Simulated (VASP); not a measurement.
Crystal: Ba2NF.

```
Ba F N
1.0
     4.10820    0.00000    0.00000
     0.00000    4.10820    0.00000
     0.00000    0.00000    5.59876
Ba F N
2 1 1
Direct
  0.50000 0.50000 0.50000
  0.00000 0.00000 0.00000
  0.50000 0.50000 0.00000
  0.00000 0.00000 0.50000
```

The cell comes from a database or a generator and needn't be the stable form of this composition.

Base run:

```yaml
Program: VASP 6.6.1
Functional: r2SCAN
Potentials_or_basis: VASP PAW PBE potentials, release 64 (Ba_sv, F, N)
Cutoff: 520 eV
k_mesh: 5 × 5 × 4
Occupations: fermi-dirac, width 0.05 eV
Spin: no spin polarisation
```

Its results: pressure -0.9 GPa.

The run is repeated on the same cell with these changes: functional from r2SCAN to PW91. What comes out?

Pressure -0.2 GPa.

Caveats: the PAW data sets were made with another functional, which shifts forces and pressure a little.

Wall time of the runs with 4 atoms in the input: PW91 band structure, 2.2 min; r2SCAN band structure, 8.3 min. They ran on one MPI rank of AMD EPYC 7R13 (Zen 3). This isn't a like-for-like benchmark. The hosts were shared with other jobs, which can slow a run.
